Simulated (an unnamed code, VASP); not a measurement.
# Zn13Se14 (Se_Zn) in two plane-wave programs

Wanted: the spread between two codes on one cell, functional and k mesh. The structure shown is the end of the unnamed-code relaxation below.

Calculated with the unnamed code; plane waves, with VASP 6.6.1 beside it; r2SCAN.

## (1) Set-up

The cell holds 54 atoms: 26 Zn and 28 Se. Cell: a = 12.017 Å, b = 12.017 Å, c = 12.017 Å, α = 60.0°, β = 60.0°, γ = 60.0°. It derives from ZnSe (ZnSe (F-43m)). Nearest the centre at fractional (0.333, 0.667, 0.667): Se44 at 0.04 Å, Se45 at 2.38 Å, Se41 at 2.65 Å, Se43 at 2.66 Å, Se35 at 2.66 Å, Zn15 at 4.06 Å, Zn9 at 4.07 Å, Zn17 at 4.07 Å. The cell carries charge +2.

Coordinates:

```xyz
54
Lattice="0.0000 8.4973 8.4973 8.4973 0.0000 8.4973 8.4973 8.4973 0.0000" Properties=species:S:1:pos:R:3 pbc="T T T"
Zn    0.0381    8.4997    8.5063
Zn    2.8448   11.3179    8.5090
Zn    5.7399   14.0857    8.5629
Zn    2.8447    8.5039   11.3234
Zn    5.6839    2.8471    2.8525
Zn    8.5122    5.6726    2.8687
Zn    5.7395    8.5566   14.0894
Zn    8.5090    2.8623    5.6789
Zn   11.3024   14.1170   14.1232
Zn    0.0063    2.8040    2.8087
Zn    2.8975    5.5884    2.9066
Zn    5.7258    8.3583    2.8928
Zn    2.8985    2.9034    5.5930
Zn    5.7021    5.6756    5.6774
Zn    8.4590    8.4677    5.6259
Zn    5.7262    2.8888    8.3612
Zn    8.4567    5.6188    8.4705
Zn    0.0216    5.6811    5.6848
Zn    2.8411    8.5017    5.7014
Zn    5.6419   11.3023    5.6701
Zn    2.8420    5.6986    8.5051
Zn    5.6589    8.5052    8.5095
Zn    8.4254   11.4003    8.5617
Zn   14.1387   14.1617   11.3061
Zn    8.4259    8.5566   11.4030
Zn   11.1947   11.3858   11.3902
Se    1.4259    1.4106    1.4154
Se    4.2537    4.2322    1.4210
Se    7.1119    7.0642    1.4066
Se    4.2535    1.4162    4.2377
Se    7.0906    4.2532    4.2578
Se    9.9301    7.0929    4.2575
Se    7.1109    1.3998    7.0699
Se    9.9291    4.2513    7.0972
Se   12.9079    6.9829    6.9885
Se    1.3710    4.2361    4.2402
Se    4.2382    7.0651    4.2782
Se    7.0475    9.9097    4.2148
Se    4.2396    4.2756    7.0686
Se    7.0906    7.0936    7.0976
Se    9.8205   10.0725    6.9869
Se    7.0474    4.2097    9.9142
Se    9.8201    6.9817   10.0730
Se   11.3063    8.4681    8.4726
Se   12.7035    9.8649    9.8698
Se    1.4178    7.0778    7.0817
Se    4.2484    9.9086    7.0898
Se    7.0733   12.7344    7.0350
Se    4.2488    7.0861    9.9130
Se    7.0703    9.9146    9.9185
Se    9.9030   12.7720    9.9024
Se    7.0734    7.0303   12.7373
Se    9.9011    9.8989   12.7759
Se   12.7458   12.7081   12.7125
```

## (2) the unnamed code: relaxation, r2SCAN

The unnamed code runs on its PAW soft_1 files.

This run makes the geometry at which the two programs are then compared.

Input file input.yaml:

```yaml
crystal:
  lattice:
    - [0.0, 2.8324425, 2.8324425]
    - [2.8324425, 0.0, 2.8324425]
    - [2.8324425, 2.8324425, 0.0]
  atoms:
    - { symbol: Zn, position: [0.0, 0.0, 0.0] }
    - { symbol: Se, position: [0.25, 0.25, 0.25] }
  supercell: [3, 3, 3]
  defects: [{ substitution: { at: 34, symbol: Se } }]
total_charge: 2
basis:
  ecutwfc: 500
  xc_grid: 2
hamiltonian:
  xc: r2scan
  pseudopotentials: { kind: paw, paw: { folder: soft_1 } }
kpoints:
  mp_grid: { grid: [1, 1, 1], shift: [0.25, 0.25, 0.25] }
scf:
  occupations: { method: fixed }
  max_iter: 80
output:
  forces: true
  charged_corrections: { epsilon: 7.48, static_epsilon: 10.54 }
relax:
  f_tol: 0.02
  max_steps: 80
  random_displacement: { amplitude: 0.05, seed: 5048 }
checkpoint:
  write: "../qp2.relax.run"
  compress: false
  write_wavefunctions: true
  write_every: 100000
```

Launch:

```
$ dft run input.yaml --threads 32 --pin off --max-ram 56524MiB --backend cuda --events-out ev --progress --plain --runs-dir out --max-vram 78GiB
```

The log of the run:

```text
Engine: dft, aarch64-unknown-linux-gnu
[...]
Pseudopotential: Zn, paw, valence charge 12, recommended cutoff 500 eV (meta_gga), soft_1/Zn.paw
Pseudopotential: Se, paw, valence charge 16, recommended cutoff 500 eV (meta_gga), soft_1/Se.paw
Functional definition: r2SCAN
[...]
Crystal: 54 atoms, lattice volume = 1227.092 Å³
Basis set: ecut = 500 eV, 30923 PW (Γ), exchange–correlation on 180×180×180 points (8 copies of the dense FFT grid, shifted against one another)
Bands: 455, of which v1, the nominal top of the filled ones, is band 379 counted from 1 (378 counted from 0)
[...]
k-points: 1
[...]
Functional: x = r2scan, c = r2scan; τ floored in thin density (d = 2e-4 eV/Å³)
[...]
SCF 1 converged in 10 iterations: F = -239907.280306 eV  dr2 = 6.42e-6
[...]
relax step   1: F+E_penalty+E_count = -239907.28030625 eV  Δ(F+E_penalty+E_count) = +0.000e0 eV  max|allowed force component| = 1.028e0 eV/Å  Δτ_max = 0.0000 Å  (10 SCF iters, dr2 threshold 1.00e-5 eV [...]
[...]
SCF iter   2: F=—  HF=-239908.373863 eV  |F-HF|=—  |Δ(HF+E_count)|=    1.29e0  Δρ=5.34e-3  dr2=1.60e-1  dr2_τ=4.73e-3  ethr=1.69e-4  ⟨swp⟩=3.0  Hψ=627  notcnv=0  defer=74
[...]
SCF iter   7: F=-239908.391609 eV  HF=-239908.391609 eV  |F-HF|=3.75e-7  |Δ(HF+E_count)|=   4.39e-5  Δρ=5.04e-5  dr2=2.64e-5  dr2_τ=4.39e-7  ethr=8.71e-9  ⟨swp⟩=2.0  Hψ=1600  notcnv=0
SCF 2 converged in 7 iterations: F = -239908.391609 eV  dr2 = 2.64e-5
[...]
relax step   7: F+E_penalty+E_count = -239908.53009062 eV  Δ(F+E_penalty+E_count) = -2.161e-3 eV  max|allowed force component| = 1.265e-2 eV/Å  Δτ_max = 0.0213 Å  (8 SCF iters, accepted)
[...]
SCF 8 converged in 2 iterations: F = -239908.530091 eV  dr2 = 1.84e-8
[...]
SCF converged after 2 iterations
[...]
--- Relaxed structure (7 steps of the walk, 5 accepted, 0 SCFs on fresh bases) ---
[...]
```

Elapsed: 8.2 s, on 1 × NVIDIA GB200 (shared by up to 2 runs) with 32 threads of Arm Neoverse V2, shared host; peak memory 2.1 GiB.

## (3) VASP: single point, r2SCAN

The same cell, functional and mesh now go to VASP, with its own data sets.

Lines of VASP's logs that name or quote its potential files are left out.

Input file INCAR:

```
SYSTEM = Zn13Se14
PREC = Accurate
ENCUT = 440
EDIFF = 1E-06
NELM = 120
ISMEAR = 0
SIGMA = 0.01
LREAL = Auto
ALGO = Normal
METAGGA = R2SCAN
LASPH = .TRUE.
NELECT = 478
NBANDS = 280
LORBIT = 11
LWAVE = .FALSE.
LCHARG = .FALSE.
ISIF = 2
ISYM = 0
GGA_COMPAT = .FALSE.
EFERMI = MIDGAP
LMIXTAU = .TRUE.
NCORE = 2
```

Input file POSCAR:

```
Zn13Se14
1.0
    0.0000000000      8.4973275000      8.4973275000
    8.4973275000      0.0000000000      8.4973275000
    8.4973275000      8.4973275000      0.0000000000
Zn Se
26 28
Direct
    0.9984300000      0.0026300000      0.0018500000
    0.9992610000      0.0021100000      0.3326800000
    0.9949400000      0.0127800000      0.6627200000
    0.9992980000      0.3332900000      0.0014800000
    0.0009240000      0.3347700000      0.3341300000
    0.0017100000      0.3358900000      0.6658600000
    0.9948100000      0.6632900000      0.0121600000
    0.0019000000      0.6664200000      0.3349500000
    0.9966500000      0.6654200000      0.6646900000
    0.3299000000      0.0006450000      0.0000917000
    0.3293700000      0.0126900000      0.3283000000
    0.3251200000      0.0153200000      0.6585200000
    0.3293900000      0.3288200000      0.0122900000
    0.3325100000      0.3356300000      0.3354200000
    0.3315500000      0.3305300000      0.6649600000
    0.3250300000      0.6589500000      0.0149300000
    0.3314300000      0.6654100000      0.3298100000
    0.6675200000      0.0014900000      0.0010500000
    0.6685600000      0.0024000000      0.3319500000
    0.6667100000      0.0005680000      0.6633900000
    0.6685400000      0.3323700000      0.0020900000
    0.6682000000      0.3332300000      0.3327300000
    0.6788300000      0.3287400000      0.6628000000
    0.6666300000      0.6639200000      0.9999796000
    0.6786700000      0.6632800000      0.3283100000
    0.6814700000      0.6589800000      0.6584600000
    0.0823800000      0.0841900000      0.0836200000
    0.0823500000      0.0848800000      0.4157100000
    0.0799600000      0.0855800000      0.7513800000
    0.0824000000      0.4163100000      0.0842600000
    0.0835800000      0.4175000000      0.4169500000
    0.0835700000      0.4174700000      0.7511500000
    0.0799500000      0.7520600000      0.0847800000
    0.0835200000      0.7517100000      0.4167900000
    0.0625800000      0.7598500000      0.7592000000
    0.4180900000      0.0809100000      0.0804300000
    0.4180800000      0.0854000000      0.4133700000
    0.4164200000      0.0795900000      0.7497900000
    0.4180500000      0.4138100000      0.0851200000
    0.4178100000      0.4174600000      0.4169900000
    0.4259500000      0.3963000000      0.7594200000
    0.4163900000      0.7503500000      0.0790200000
    0.4257000000      0.7597300000      0.3959400000
    0.3315400000      0.6655500000      0.6650200000
    0.4137300000      0.7477900000      0.7472100000
    0.7497500000      0.0836500000      0.0832000000
    0.7502400000      0.0841200000      0.4158500000
    0.7470700000      0.0808400000      0.7515700000
    0.7502500000      0.4163500000      0.0836700000
    0.7509900000      0.4162600000      0.4158000000
    0.7515000000      0.4138600000      0.7515600000
    0.7469500000      0.7520300000      0.0804000000
    0.7516300000      0.7518900000      0.4133100000
    0.7458100000      0.7502500000      0.7497300000
```

Input file KPOINTS:

```
Points of the shifted mesh
1
Reciprocal
 0.2500000000  0.2500000000  0.2500000000 1
```

PAW data sets: Zn and Se (PBE family, release 64).

Launch:

```
$ mpirun -np 8 vasp_std
```

The log of the run:

```text
[banner, memory and clock lines left out]
running    8 mpi-ranks, on    1 nodes
[...]
|                                                                             |
|               ----> ADVICE to this user running VASP <----                  |
|                                                                             |
|     You enforced a specific xc type in the INCAR file but a different       |
|     [... a line on the potential file left out ...]
|     I HOPE YOU KNOW WHAT YOU ARE DOING!                                     |
|                                                                             |

 LDA part: xc-table for (None), standard interpolation
 POSCAR, INCAR and KPOINTS ok, starting setup
[...]
entering main loop
       N       E                     dE             d eps       ncg     rms          rms(c)
DAV:   1     0.369169558416E+04    0.36917E+04   -0.19103E+05   560   0.178E+03
DAV:   2     0.469182029805E+02   -0.36448E+04   -0.35307E+04   560   0.451E+02
DAV:   3    -0.687687353041E+03   -0.73461E+03   -0.70056E+03   616   0.182E+02
DAV:   4    -0.748221712437E+03   -0.60534E+02   -0.59783E+02   616   0.506E+01
DAV:   5    -0.749476363605E+03   -0.12547E+01   -0.12478E+01   624   0.676E+00BRMIX: very serious problems
 the old and the new charge density differ
 old charge density:   480.00000 new  478.00000
    0.271E+01
DAV:   6    -0.714219000034E+03    0.35257E+02   -0.37604E+01   712   0.457E+01    0.229E+01
DAV:   7    -0.676213107687E+03    0.38006E+02   -0.13993E+01   576   0.110E+01    0.107E+01
DAV:   8    -0.684158592991E+03   -0.79455E+01   -0.39494E+00   576   0.830E+00    0.244E+00
DAV:   9    -0.669455055067E+03    0.14704E+02   -0.70251E+00   576   0.836E+00    0.162E+00
[...]
DAV:  24    -0.675168348364E+03   -0.36725E-05   -0.64115E-07   304   0.236E-03    0.309E-03
DAV:  25    -0.675168351248E+03   -0.28841E-05   -0.37314E-07   304   0.187E-03    0.209E-03
DAV:  26    -0.675168352242E+03   -0.99427E-06   -0.13898E-07   304   0.170E-03
   1 F= -.67516835E+03 E0= -.67516835E+03  d E =0.000000E+00
```

Parts of OUTCAR (step 3):

```text
  Total       -5.9569072     -6.0054718     -5.9564112     -5.0973323     -5.0929308     -5.1110670
  in kB       -7.7777566     -7.8411660     -7.7771090     -6.6554352     -6.6496883     -6.6733683
  external PRESSURE =      -7.7986772 kB  Pullay stress =       0.0000000 kB

 POSITION                                       TOTAL-FORCE (eV/Angst)
 -----------------------------------------------------------------------------------
      0.03807      8.49971      8.50633        -0.016017     -0.002443      0.003744
      2.84482     11.31794      8.50898         0.008456     -0.015766      0.009624
      5.73994     14.08568      8.56293        -0.001417     -0.002616     -0.007379
      2.84465      8.50394     11.32344         0.009989      0.008835     -0.015570
      5.68386      2.84706      2.85250        -0.002671     -0.008345     -0.006091
      8.51220      5.67256      2.86870        -0.002691     -0.005050     -0.008832
      5.73952      8.55655     14.08942         0.001736     -0.006745     -0.002055
      8.50897      2.86232      5.67893        -0.005092     -0.002459     -0.007747
     11.30238     14.11695     14.12315         0.005161      0.011852      0.006936
      0.00626      2.80405      2.80875        -0.018000     -0.000896     -0.001290
      2.89750      5.58844      2.90660        -0.008052     -0.002098     -0.003101
      5.72584      8.35831      2.89283         0.003767      0.018101      0.003533
      2.89852      2.90337      5.59303        -0.007084     -0.001214     -0.002533
      5.70213      5.67562      5.67740        -0.007864     -0.006150     -0.001735
[...]
-----------------------------------------------------------------------------------
    total drift:                                0.024820      0.007715      0.027482

  FREE ENERGIE OF THE ION-ELECTRON SYSTEM (eV)
  ---------------------------------------------------
  free  energy   TOTEN  =      -675.1683522420 eV

  energy  without entropy=     -675.1683522420  energy(sigma->0) =     -675.16835224

[... 3 further parts left out ...]
[key lines of the parts left out:]
E-fermi :   1.8969
```

The run ends at a pressure of -0.78 GPa, with forces up to 0.030 eV/Å.

## (4) Side by side

Known differences besides the potentials themselves: VASP keeps PBE cores, the unnamed code makes them for the functional; fixed occupations in the unnamed code, narrow Gaussian smearing in VASP; the cutoff is 500 eV in the unnamed code and 440 eV in VASP (PREC = Accurate, projectors in real space). Total energies have different zeros and are not compared.

Both answers:

```csv
quantity,unnamed code,VASP,difference
gap on the k mesh (eV),1.101,1.097,+0.004
```

The largest component of a force difference here is 22 meV/Å. A gap on the mesh is an upper bound, since the band edges may lie between its points. The cell carries a charge of +2 e against a uniform background, so its pressure also hangs on how the neutralising background is counted, and in a defect's cell a gap may be the spacing between its levels.

## (5) Summary of results

| Property | Result |
| --- | --- |
| difference in gap on the k mesh (single point, r2SCAN) | 0.0038 eV |

**Reading.** The difference in gap on the k mesh is 0.0038 eV (single point, r2SCAN), within the 0.08 eV picked in this series as the mark of a large difference. The data sets hold unlike numbers of valence electrons (758 in the unnamed code and 478 in VASP), so part of the differences may come from the potentials. Such differences can come from data sets, numerical settings and the points named under the comparisons, not from the functional's error against experiment.

[Lines on the potential files, build, host, timing and source positions are cut from VASP's logs without a mark.]

[Logs are printed without paths, hosts, clocks, repeated set-up lines and the standing remarks that a program may print on its own settings, such as how far it seeks lower states.]

[Hosts, paths, dates, database ids (printed as entryN), source tags and the programs' standing remarks are cut or masked in the printed files.]

[VASP runs that did not converge can be left out without a line of their own.]
